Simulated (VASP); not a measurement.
# VASP 6.6.1 run: LaAs

INCAR

```
NELM = 120
GGA = PE
SIGMA = 0.02
ENCUT = 350
LREAL = .FALSE.
LWAVE = .FALSE.
LCHARG = .FALSE.
IBRION = -1
LASPH = .TRUE.
ISMEAR = -1
ISIF = 2
NSW = 0
ALGO = VeryFast
EDIFF = 1E-7
PREC = Accurate
NBANDS = 15
```

KPOINTS

```
KPOINTS created by Atomic Simulation Environment
0
Gamma
8 8 8
0 0 0
```

POSCAR

```
La As
 1.0000000000000000
     0.0000000000000000    2.9605760084999999    3.1020285085000001
     2.9605760084999999    0.0000000000000000    3.1020285085000001
     2.9605760084999999    2.9605760084999999    0.0000000000000000
 La  As
   1   1
Cartesian
  2.9605760084999995  2.9605760084999995  3.1020285085000001
  0.0000000000000000  0.0000000000000000  0.0000000000000000
```

The recommended PBE PAW datasets give the neutral cell 16 valence electrons.

Command

```
mpirun -np 1 vasp_std
```

How does this run end, and what does it give?

It didn't converge.

OSZICAR

```
N       E                     dE             d eps       ncg     rms          rms(c)
RMM:   1     0.146784906340E+03    0.14678E+03   -0.29924E+03   885   0.818E+02
RMM:   2     0.566953747165E+02   -0.90090E+02   -0.72998E+02   885   0.180E+02
RMM:   3     0.329669261337E+02   -0.23728E+02   -0.16100E+02   885   0.152E+02
RMM:   4     0.142953261044E+02   -0.18672E+02   -0.90350E+01   885   0.135E+02
RMM:   5     0.396277410098E+01   -0.10333E+02   -0.55443E+01   885   0.933E+01
RMM:   6    -0.156549764096E+01   -0.55283E+01   -0.31555E+01   885   0.762E+01
RMM:   7    -0.483017437796E+01   -0.32647E+01   -0.21193E+01   885   0.609E+01
RMM:   8    -0.694340078149E+01   -0.21132E+01   -0.14159E+01   885   0.522E+01
RMM:   9    -0.110662939109E+02   -0.41229E+01   -0.36778E+01  3172   0.435E+01
RMM:  10    -0.119208471695E+02   -0.85455E+00   -0.73261E+00  3286   0.138E+01
...
RMM: 112    -0.122320215167E+02   -0.23909E-03   -0.41800E-03  2024   0.692E-02    0.361E-02
RMM: 113    -0.122322676704E+02   -0.24615E-03   -0.42591E-03  2608   0.720E-02    0.371E-02
RMM: 114    -0.122325184385E+02   -0.25077E-03   -0.43343E-03  1835   0.695E-02    0.378E-02
RMM: 115    -0.122327696037E+02   -0.25117E-03   -0.43482E-03  1503   0.686E-02    0.385E-02
RMM: 116    -0.122330314107E+02   -0.26181E-03   -0.44605E-03  1735   0.688E-02    0.394E-02
RMM: 117    -0.122332953919E+02   -0.26398E-03   -0.45027E-03  1437   0.689E-02    0.401E-02
RMM: 118    -0.122335736076E+02   -0.27822E-03   -0.46303E-03  2154   0.708E-02    0.413E-02
RMM: 119    -0.122338556476E+02   -0.28204E-03   -0.47078E-03  2078   0.704E-02    0.420E-02
RMM: 120    -0.122341520485E+02   -0.29640E-03   -0.48572E-03  1670   0.698E-02
   1 F= -.12234152E+02 E0= -.12233555E+02  d E =-.119484E-02
```

Standard output (part)

```
...
 num prob RMM:  72    -0.122242935989E+02   -0.10289E-03   -0.23712E-03  1813   0.749E-02    0.340E-02
WARNING in EDDRMM: call to ZHEGV failed, returncode =   6  3      5
WARNING in EDDRMM: call to ZHEGV failed, returncode =   6  3     12
 num prob RMM:  80    -0.122254624728E+02   -0.18423E-03   -0.32642E-03  1684   0.711E-02    0.331E-02
 num prob RMM:  91    -0.122277046399E+02   -0.24242E-03   -0.39780E-03  1613   0.698E-02    0.288E-02
 num prob  num prob RMM:  92    -0.122279272411E+02   -0.22260E-03   -0.37894E-03  1552   0.695E-02    0.294E-02
WARNING in EDDRMM: call to ZHEGV failed, returncode =   6  3      6
WARNING in EDDRMM: call to ZHEGV failed, returncode =   6  3      6
WARNING in EDDRMM: call to ZHEGV failed, returncode =   6  3      6
 num prob RMM:  97    -0.122288992112E+02   -0.19554E-03   -0.35845E-03  1650   0.687E-02    0.265E-02
 num prob  num prob RMM: 100    -0.122294662864E+02   -0.18723E-03   -0.35390E-03  1816   0.681E-02    0.283E-02
 num prob  num prob RMM: 107    -0.122308766412E+02   -0.20342E-03   -0.37841E-03  1749   0.681E-02    0.318E-02
 num prob RMM: 114    -0.122325184385E+02   -0.25077E-03   -0.43343E-03  1835   0.695E-02    0.378E-02
 num prob RMM: 115    -0.122327696037E+02   -0.25117E-03   -0.43482E-03  1503   0.686E-02    0.385E-02
WARNING in EDDRMM: call to ZHEGV failed, returncode =   6  3      6
 num prob RMM: 120    -0.122341520485E+02   -0.29640E-03   -0.48572E-03  1670   0.698E-02
|     The electronic self-consistency was not achieved in the given           |
|     number of steps (NELM). The forces and other quantities evaluated       |
|     might not be reliable so examine the results carefully. If you find     |
|     spurious results, we suggest increasing NELM, if you were close to      |
|     convergence or switching to a different ALGO or adjusting the           |
|     density mixing parameters otherwise.                                    |
```

Time and hardware: the VASP run behind this (2 atoms in its input) lasted 3.6 min of wall time on one MPI rank of Intel Xeon Platinum 8488C. The host was shared with other jobs, which can slow a run.
